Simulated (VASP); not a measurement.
# Which native defect does TiSi2 form most easily?, part 2 of 2

Wanted: a map of the native defects of TiSi2, all in one supercell and at one level. The start is a computed cell from the Materials Project.

VASP 6.6.1, plane waves and PAW; the level of theory is named at each step.

So far, formation energy of the neutral defect (eV): step 7 (energies of this defect, 35 atoms, defect vacancy, element …) 3.04.

**8. Relaxing the defect, 35 atoms, defect Si vacancy**

This step: LDA; plane waves and PAW (Ti, Si) (VASP 6.6.1).

System of this step: Ti12Si23. The cell holds 35 atoms: 12 Ti and 23 Si. Its edges and angles: a = 7.709 Å, b = 7.709 Å, c = 10.460 Å, α = 76.9°, β = 76.9°, γ = 118.4°. It derives from TiSi2. Nearest the centre at fractional (0.875, 0.375, 0.125): Si20 at 2.48 Å, Si18 at 2.48 Å, Si23 at 2.48 Å, Si19 at 2.48 Å, Ti3 at 2.63 Å, Ti6 at 2.63 Å, Ti7 at 2.63 Å, Ti9 at 2.63 Å.

Contents of INCAR:

```
SYSTEM = Ti12Si23
PREC = Normal
ENCUT = 300
EDIFF = 1E-05
NELM = 120
ISMEAR = 1
SIGMA = 0.2
LREAL = Auto
ALGO = Fast
GGA = CA
NBANDS = 96
LASPH = .TRUE.
LORBIT = 11
LWAVE = .FALSE.
LCHARG = .TRUE.
KPAR = 4
NCORE = 2
IBRION = 2
NSW = 50
ISIF = 2
EDIFFG = -0.03
POTIM = 0.4
MAXMIX = 40
ISYM = 2
```

Contents of POSCAR:

```
Ti12Si23
1.0
    1.7433413960      6.6223680439      3.5401535013
    1.7433413960     -6.6223680439      3.5401535013
   10.4600483760      0.0000000000      0.0000000000
Ti Si
12 23
Direct
    0.5226799000      0.7273201000      0.1250000000
    0.5226799000      0.7273201000      0.4583333300
    0.0226799000      0.2273201000      0.2916666700
    0.5226799000      0.7273201000      0.7916666700
    0.0226799000      0.2273201000      0.6250000000
    0.0226799000      0.2273201000      0.9583333300
    0.9773201000      0.7726799000      0.0416666700
    0.9773201000      0.7726799000      0.3750000000
    0.4773201000      0.2726799000      0.2083333300
    0.9773201000      0.7726799000      0.7083333300
    0.4773201000      0.2726799000      0.5416666700
    0.4773201000      0.2726799000      0.8750000000
    0.8745008300      0.3754991700      0.4583333300
    0.3745008300      0.8754991700      0.2916666700
    0.8745008300      0.3754991700      0.7916666700
    0.3745008300      0.8754991700      0.6250000000
    0.3745008300      0.8754991700      0.9583333300
    0.6254991700      0.1245008300      0.0416666700
    0.6254991700      0.1245008300      0.3750000000
    0.1254991700      0.6245008300      0.2083333300
    0.6254991700      0.1245008300      0.7083333300
    0.1254991700      0.6245008300      0.5416666700
    0.1254991700      0.6245008300      0.8750000000
    0.1847297800      0.0652702200      0.1250000000
    0.1847297800      0.0652702200      0.4583333300
    0.6847297800      0.5652702200      0.2916666700
    0.1847297800      0.0652702200      0.7916666700
    0.6847297800      0.5652702200      0.6250000000
    0.6847297800      0.5652702200      0.9583333300
    0.3152702200      0.4347297800      0.0416666700
    0.3152702200      0.4347297800      0.3750000000
    0.8152702200      0.9347297800      0.2083333300
    0.3152702200      0.4347297800      0.7083333300
    0.8152702200      0.9347297800      0.5416666700
    0.8152702200      0.9347297800      0.8750000000
```

Contents of KPOINTS:

```
Automatic mesh
0
Gamma
4 4 3
0 0 0
```

The projector-augmented-wave data sets are Ti and Si (LDA family, release 64).

The run is started by

```console
$ mpirun -np 8 vasp_std
```

The job ended after 3.2 min (8 MPI ranks of AMD EPYC 7R43, shared host; peak memory 1.8 GiB).

The steps of the relaxation:

```csv
step,energy less that of the first step (eV),largest force (eV/Å)
1,0.0000,0.6013
2,-0.1111,0.4212
3,-0.1729,0.2450
4,-0.2130,0.1698
5,-0.2328,0.1712
6,-0.2483,0.1044
7,-0.2513,0.0748
8,-0.2559,0.0335
9,-0.2561,0.0356
10,-0.2571,0.0277
```

The atoms that moved most (Å):

```csv
atom,dx,dy,dz,length
Si20,-0.098,0.008,-0.087,0.132
Si18,0.098,0.008,0.087,0.132
Si23,0.096,0.008,-0.064,0.116
Si19,-0.096,0.008,0.064,0.116
Si29,0.056,0.064,-0.016,0.087
Si26,-0.056,0.064,0.016,0.087
Ti7,-0.005,-0.041,0.051,0.065
Ti9,0.005,-0.041,-0.051,0.065
```

The relaxed structure:

```
Ti Si
1.0
     1.74334    6.62237    3.54015
     1.74334   -6.62237    3.54015
    10.46005    0.00000    0.00000
Ti Si
12 23
Cartesian
  3.4867 -1.3541 4.4252
  6.9719 -1.3491 4.4199
  3.5298 -1.3215 0.8745
  10.4615 -1.3491 4.4305
  6.9734 -1.3590 0.8850
  10.4170 -1.3215 0.8955
  3.4821 1.3139 6.2459
  6.9700 1.3441 6.1871
  3.4913 1.3139 2.6045
  10.4669 1.3534 6.1870
  6.9665 1.3534 2.6633
  10.4634 1.3441 2.6633
  6.9420 3.3057 4.4233
  5.1849 -3.3286 4.3925
  10.4914 3.3057 4.4270
  8.7167 -3.3225 4.4252
  12.2485 -3.3286 4.4579
  1.8417 3.3261 2.7420
  5.1342 3.3260 2.7191
  3.3883 -3.2963 2.5682
  8.7188 3.3184 2.6534
  6.9712 -3.3040 2.6568
  10.5559 -3.2963 2.5911
  1.7433 0.7514 0.8850
  5.2425 0.7870 0.8729
  5.1739 0.8554 4.4409
  8.7043 0.7870 0.8972
  8.7167 0.7913 4.4252
  12.2595 0.8554 4.4095
  1.7504 -0.8461 2.6494
  5.2298 -0.7600 2.6718
  5.2230 -0.8461 6.2010
  8.7096 -0.7969 2.6642
  8.7238 -0.7969 6.1861
  12.2036 -0.7600 6.1785
```

This step gave:

```yaml
electronic_cycles: 82
free_energy_toten: -261.9606 eV
energy_at_zero_smearing: -261.9580 eV
fermi_energy: 8.129 eV
```

Valence density in the ab plane at fractional z = 0.125, through the centre, with atoms of Ti and Si within 0.45 Å of it. It is the smooth field of the valence electrons, not physical close to the nuclei.

Ten even steps from '0' (0.0 e/Å³) to '9' (1.1 e/Å³), each cell a mean:
```
3443321112233222234433
3333211112222222333332
2222111112222222233222
2222222222234322222222
2222232222367532222222
2233333223699522222332
2334433224797321222332
2343332223553211222222
2333322222322112221111
2222222222211122111111
1122223322222221111111
1112233332222221110001
1112334332222211100000
1122344322233211100000
1123343322233211100000
1123333322222221110001
1123333322222222111111
1223444322223332111111
2233334322234432211222
3332023322234332222333
3430023212234332223343
3432232112234322233443
```
Columns run along a (7.7 Å), rows up along b (7.7 Å). Atoms in or near the plane, at fractional coordinates: Ti at (0.52, 0.73), Si at (0.18, 0.07).

The run ended after 10 ionic steps, 0.257 eV below its first step, once the forces on the free atoms met EDIFFG = -0.03.

The 8 first neighbours (Si and Ti) lie 2.56 Å from the site on average (2.48 to 2.63) in the perfect crystal and 2.53 Å on average after the relaxation (-1.2 %, spread from 2.35 to 2.70 Å).

**9. Energies of this defect, 35 atoms, defect vacancy, element Si**

This step: point defect, LDA; plane waves and PAW (VASP 6.6.1).

Derived from the runs above.

Numbers from this step:

```yaml
formation_energy_of_the_neutral_defect: 1.591 eV
```

Formation energy:

```csv
formation energy (eV),largest move (Å)
1.591,0.1315
```

The formation energy is the energy of the relaxed defect cell less that of the perfect cell, with each removed atom booked to its reference and each added atom taken from it.

References, in eV an atom: Si -5.958 (crystal Fd-3m) and Ti -8.531 (crystal P6_3/mmc). They were run at the supercell's cutoff and functional, without U, and count each element from its own phase.

**10. The defect cell, 36 atoms, defect Ti on the Si site**

This step: LDA, spin-polarised, with small moments to start from; plane waves and PAW (Ti, Si) (VASP 6.6.1).

System of this step: Ti13Si23. The cell holds 36 atoms: 13 Ti and 23 Si. Its edges and angles: a = 7.709 Å, b = 7.709 Å, c = 10.460 Å, α = 76.9°, β = 76.9°, γ = 118.4°. It derives from TiSi2. Nearest the centre at fractional (0.875, 0.375, 0.125): Ti13 at 0.00 Å, Si21 at 2.48 Å, Si19 at 2.48 Å, Si24 at 2.48 Å, Si20 at 2.48 Å, Ti3 at 2.63 Å, Ti6 at 2.63 Å, Ti7 at 2.63 Å.

Changes to INCAR since step 8:

```diff
@@ -1,2 +1,2 @@
-SYSTEM = Ti12Si23
+SYSTEM = Ti13Si23
 PREC = Normal
@@ -10,4 +10,7 @@
 GGA = CA
-NBANDS = 96
+NBANDS = 104
+ISPIN = 2
+MAGMOM = 0 0 0 0 0 0 0 0 0 0 0 0 0.6 0 0 0 0 0 0.6 0 0.6 0 0 0.6 0 0 0 0 0 0 0 0 0 0 0 0
 LASPH = .TRUE.
+LMAXMIX = 4
 LORBIT = 11
```

Changes to POSCAR since step 8:

```diff
@@ -1,2 +1,2 @@
-Ti12Si23
+Ti13Si23
 1.0
@@ -6,3 +6,3 @@
 Ti Si
-12 23
+13 23
 Direct
@@ -20,2 +20,3 @@
     0.4773201000      0.2726799000      0.8750000000
+    0.8745008300      0.3754991700      0.1250000000
     0.8745008300      0.3754991700      0.4583333300
```

KPOINTS is that of step 8.

The run is started by

```console
$ mpirun -np 8 vasp_std
```

Wall time 9.3 min (8 MPI ranks); peak memory 3.4 GiB; 74 min of CPU time.

Step by step:

```csv
step,energy less that of the first step (eV),largest force (eV/Å)
1,0.0000,1.0047
2,-0.1646,0.3827
3,-0.2084,0.2524
4,-0.2308,0.1781
5,-0.2400,0.1193
6,-0.2482,0.1004
7,-0.2498,0.0964
8,-0.2522,0.0450
9,-0.2524,0.0304
10,-0.2529,0.0145
```

The atoms that moved most (Å):

```csv
atom,dx,dy,dz,length
Si27,-0.047,0.074,0.015,0.089
Si30,0.047,0.074,-0.015,0.089
Ti6,-0.063,0.037,-0.005,0.073
Ti3,0.063,0.037,0.005,0.073
Si33,0.002,-0.070,0.009,0.070
Si31,-0.002,-0.070,-0.009,0.070
Ti7,0.002,-0.022,0.056,0.060
Ti9,-0.002,-0.022,-0.056,0.060
```

The relaxed structure:

```
Ti Si
1.0
     1.74334    6.62237    3.54015
     1.74334   -6.62237    3.54015
    10.46005    0.00000    0.00000
Ti Si
13 23
Direct
  0.52360 0.72640 0.12500
  0.52107 0.72492 0.46029
  0.02623 0.22531 0.29739
  0.52508 0.72893 0.78971
  0.02189 0.22811 0.62500
  0.02469 0.22378 0.95261
  0.98352 0.78219 0.03921
  0.97575 0.77385 0.37582
  0.46781 0.26648 0.21079
  0.97682 0.77312 0.70754
  0.47688 0.27318 0.54246
  0.47615 0.27425 0.87418
  0.87453 0.37547 0.12500
  0.87357 0.37734 0.45747
  0.37379 0.87321 0.29242
  0.87266 0.37643 0.79253
  0.37392 0.87608 0.62500
  0.37679 0.87621 0.95758
  0.62283 0.11986 0.04090
  0.62270 0.11997 0.37816
  0.13014 0.62717 0.20910
  0.62569 0.12523 0.70801
  0.12477 0.62431 0.54199
  0.13003 0.62730 0.87184
  0.18390 0.06610 0.12500
  0.18124 0.06532 0.46039
  0.69250 0.56186 0.28647
  0.18468 0.06876 0.78961
  0.68465 0.56535 0.62500
  0.68814 0.55750 0.96353
  0.30882 0.43877 0.04188
  0.32263 0.43749 0.37497
  0.81122 0.94118 0.20812
  0.31578 0.43697 0.70651
  0.81303 0.93421 0.54349
  0.81251 0.92737 0.87503
```

The run ended after 10 ionic steps, 0.253 eV below its first step, once the forces on the free atoms met EDIFFG = -0.03.

The 8 first neighbours (Si and Ti) lie 2.56 Å from the site on average (2.48 to 2.63) in the perfect crystal and 2.60 Å on average after the relaxation (+1.8 %, spread from 2.52 to 2.69 Å).

**11. Energies of this defect, 36 atoms, defect substitution, element Si**

This step: point defect, LDA; plane waves and PAW (VASP 6.6.1).

Derived from the runs above.

E_f is E(defect cell) less E(perfect cell), corrected for the atoms exchanged with their references.

References, in eV an atom: Si -5.958 (crystal Fd-3m) and Ti -8.531 (crystal P6_3/mmc). They were run at the supercell's cutoff and functional, without U, and count each element from its own phase.

**12. The defect cell, 36 atoms, defect Si on the Ti site**

This step: LDA; plane waves and PAW (Si, Ti) (VASP 6.6.1).

System of this step: Ti11Si25. The cell holds 36 atoms: 25 Si and 11 Ti. Its edges and angles: a = 7.709 Å, b = 7.709 Å, c = 10.460 Å, α = 76.9°, β = 76.9°, γ = 118.4°. It derives from TiSi2. Nearest the centre at fractional (0.523, 0.727, 0.125): Si1 at 0.00 Å, Si20 at 2.55 Å, Si22 at 2.55 Å, Si21 at 2.55 Å, Si25 at 2.55 Å, Si4 at 2.63 Å, Si7 at 2.63 Å, Si8 at 2.63 Å.

Contents of INCAR:

```
SYSTEM = Ti11Si25
PREC = Normal
ENCUT = 300
EDIFF = 1E-05
NELM = 120
ISMEAR = 1
SIGMA = 0.2
LREAL = Auto
ALGO = Fast
GGA = CA
NBANDS = 104
LASPH = .TRUE.
LORBIT = 11
LWAVE = .FALSE.
LCHARG = .TRUE.
KPAR = 4
NCORE = 2
IBRION = 2
NSW = 50
ISIF = 2
EDIFFG = -0.03
POTIM = 0.4
MAXMIX = 40
ISYM = 2
```

Changes to POSCAR since step 10:

```diff
@@ -1,2 +1,2 @@
-Ti13Si23
+Ti11Si25
 1.0
@@ -5,17 +5,6 @@
    10.4600483760      0.0000000000      0.0000000000
-Ti Si
-13 23
+Si Ti
+25 11
 Direct
     0.5226799000      0.7273201000      0.1250000000
-    0.5226799000      0.7273201000      0.4583333300
-    0.0226799000      0.2273201000      0.2916666700
-    0.5226799000      0.7273201000      0.7916666700
-    0.0226799000      0.2273201000      0.6250000000
-    0.0226799000      0.2273201000      0.9583333300
-    0.9773201000      0.7726799000      0.0416666700
-    0.9773201000      0.7726799000      0.3750000000
-    0.4773201000      0.2726799000      0.2083333300
-    0.9773201000      0.7726799000      0.7083333300
-    0.4773201000      0.2726799000      0.5416666700
-    0.4773201000      0.2726799000      0.8750000000
     0.8745008300      0.3754991700      0.1250000000
@@ -44 +33,12 @@
     0.8152702200      0.9347297800      0.8750000000
+    0.5226799000      0.7273201000      0.4583333300
+    0.0226799000      0.2273201000      0.2916666700
+    0.5226799000      0.7273201000      0.7916666700
+    0.0226799000      0.2273201000      0.6250000000
+    0.0226799000      0.2273201000      0.9583333300
+    0.9773201000      0.7726799000      0.0416666700
+    0.9773201000      0.7726799000      0.3750000000
+    0.4773201000      0.2726799000      0.2083333300
+    0.9773201000      0.7726799000      0.7083333300
+    0.4773201000      0.2726799000      0.5416666700
+    0.4773201000      0.2726799000      0.8750000000
```

KPOINTS is that of step 10.

PAW data sets: Si and Ti (LDA family, release 64).

The run is started by

```console
$ mpirun -np 8 vasp_std
```

Wall time 8.4 min (8 MPI ranks); peak memory 1.9 GiB; 67 min of CPU time.

Step by step (22 of 30):

```csv
step,energy less that of the first step (eV),largest force (eV/Å)
1,0.0000,0.3156
2,-0.0305,0.1854
4,-0.0563,0.1085
5,-0.0595,0.0682
7,-0.0620,0.0402
8,-0.0622,0.0371
9,-0.0629,0.0348
11,-0.0632,0.0364
12,-0.0633,0.0380
13,-0.0636,0.0397
15,-0.0636,0.0715
16,-0.0642,0.0650
18,-0.0648,0.0647
19,-0.0656,0.0675
20,-0.0669,0.0636
22,-0.0673,0.0649
23,-0.0682,0.0626
24,-0.0701,0.0578
26,-0.0704,0.0578
27,-0.0705,0.0601
29,-0.0735,0.0371
30,-0.0735,0.0182
```

The atoms that moved most (Å):

```csv
atom,dx,dy,dz,length
Si1,0.000,-0.205,0.000,0.205
Si4,0.053,-0.027,0.008,0.060
Si7,-0.053,-0.027,-0.008,0.060
Si20,0.044,-0.010,0.038,0.059
Si22,-0.044,-0.010,-0.038,0.059
Si14,0.000,-0.051,0.000,0.051
Si21,-0.031,0.003,0.029,0.043
Si25,0.031,0.003,-0.029,0.043
```

Final coordinates:

```cif
data_structure
_symmetry_space_group_name_H-M 'P 1'
_symmetry_Int_Tables_number 1
_cell_length_a 7.7089
_cell_length_b 7.7089
_cell_length_c 10.4600
_cell_angle_alpha 76.930
_cell_angle_beta 76.930
_cell_angle_gamma 118.420
_cell_volume 490.45
loop_
_atom_site_label
_atom_site_type_symbol
_atom_site_fract_x
_atom_site_fract_y
_atom_site_fract_z
_atom_site_occupancy
Si1 Si 0.50717 0.74283 0.12500 1
Si2 Si 0.87590 0.37410 0.12500 1
Si3 Si 0.87598 0.37459 0.45936 1
Si4 Si 0.37355 0.87867 0.29635 1
Si5 Si 0.87541 0.37402 0.79064 1
Si6 Si 0.37425 0.87575 0.62500 1
Si7 Si 0.37133 0.87645 0.95365 1
Si8 Si 0.62876 0.12947 0.03948 1
Si9 Si 0.62782 0.12567 0.37593 1
Si10 Si 0.12053 0.62124 0.21052 1
Si11 Si 0.62632 0.12319 0.70760 1
Si12 Si 0.12681 0.62368 0.54240 1
Si13 Si 0.12433 0.62218 0.87407 1
Si14 Si 0.18090 0.06910 0.12500 1
Si15 Si 0.18594 0.06665 0.45874 1
Si16 Si 0.68744 0.56336 0.29054 1
Si17 Si 0.18335 0.06406 0.79126 1
Si18 Si 0.68598 0.56402 0.62500 1
Si19 Si 0.68664 0.56256 0.95946 1
Si20 Si 0.31980 0.44080 0.04408 1
Si21 Si 0.31966 0.43866 0.37062 1
Si22 Si 0.80920 0.93020 0.20592 1
Si23 Si 0.31636 0.43274 0.70771 1
Si24 Si 0.81726 0.93364 0.54229 1
Si25 Si 0.81134 0.93034 0.87938 1
Ti26 Ti 0.52423 0.72832 0.45972 1
Ti27 Ti 0.02148 0.22466 0.29262 1
Ti28 Ti 0.52168 0.72577 0.79028 1
Ti29 Ti 0.02445 0.22555 0.62500 1
Ti30 Ti 0.02534 0.22852 0.95738 1
Ti31 Ti 0.98205 0.77363 0.04066 1
Ti32 Ti 0.97895 0.77289 0.37556 1
Ti33 Ti 0.47637 0.26795 0.20934 1
Ti34 Ti 0.97739 0.77104 0.70785 1
Ti35 Ti 0.47896 0.27261 0.54215 1
Ti36 Ti 0.47711 0.27105 0.87444 1
```

The run ended after 30 ionic steps, 0.074 eV below its first step, once the forces on the free atoms met EDIFFG = -0.03.

The 10 first neighbours (Si) lie 2.62 Å from the site on average (2.55 to 2.77) in the perfect crystal and 2.62 Å on average after the relaxation (-0.2 %, spread from 2.51 to 2.95 Å).

**13. This defect's formation energies, 36 atoms, defect substitution, element Ti**

This step: point defect, LDA; plane waves and PAW (VASP 6.6.1).

No new run; the numbers come from the runs before.

The formation energy is the energy of the relaxed defect cell less that of the perfect cell, with each removed atom booked to its reference and each added atom taken from it.

References, in eV an atom: Si -5.958 (crystal Fd-3m) and Ti -8.531 (crystal P6_3/mmc). They were run at the supercell's cutoff and functional, without U, and count each element from its own phase.

**14. All defects in both limits**

This step: native point defects, LDA; plane waves and PAW (VASP 6.6.1).

This step runs nothing: it gathers the runs above.

Neutral cells; the limits come from the host's formation enthalpy alone. Formation energies:

```csv
defect,charge,"formation energy, Ti-rich (eV)","formation energy, Si-rich (eV)",moment (μB)
Ti vacancy,0,3.037,1.024,no spin
Si vacancy,0,0.585,1.591,no spin
Ti on the Si site,0,0.172,3.191,1.34e-4
Si on the Ti site,0,5.614,2.595,no spin
```

**15. What came out**

| Quantity | Value |
| --- | --- |
| host formation enthalpy | -0.671 eV/atom |

In the Ti-rich limit the cheapest defect is the Ti on the Si site, at 0.17 eV. In the Si-rich limit the cheapest defect is the Ti vacancy, at 1.02 eV. The supercell of 36 atoms is small. Potential shifts are not applied, only the charges listed were run, and a negative energy can also mean that the host's structure gives way. Each defect was run on one site, no other kinds were tried, and all belong to one structure, the phase of space group Cmcm. The limits are set by the pure elements; where other compounds of the two lie between, the true range is narrower and the order of defects can differ.

[Lines on the potential files, build, host, timing and source positions are cut from VASP's logs without a mark.]

[Logs are printed without paths, hosts, clocks, repeated set-up lines and the standing remarks that a program may print on its own settings, such as how far it seeks lower states.]

[Hosts, paths, dates, database ids (printed as entryN), source tags and the programs' standing remarks are cut or masked in the printed files.]

[Runs that stopped without an error message from VASP are left out.]

[In band tables of VASP the shares of atoms and orbitals are scaled to a sum of 1 inside the atoms' spheres.]
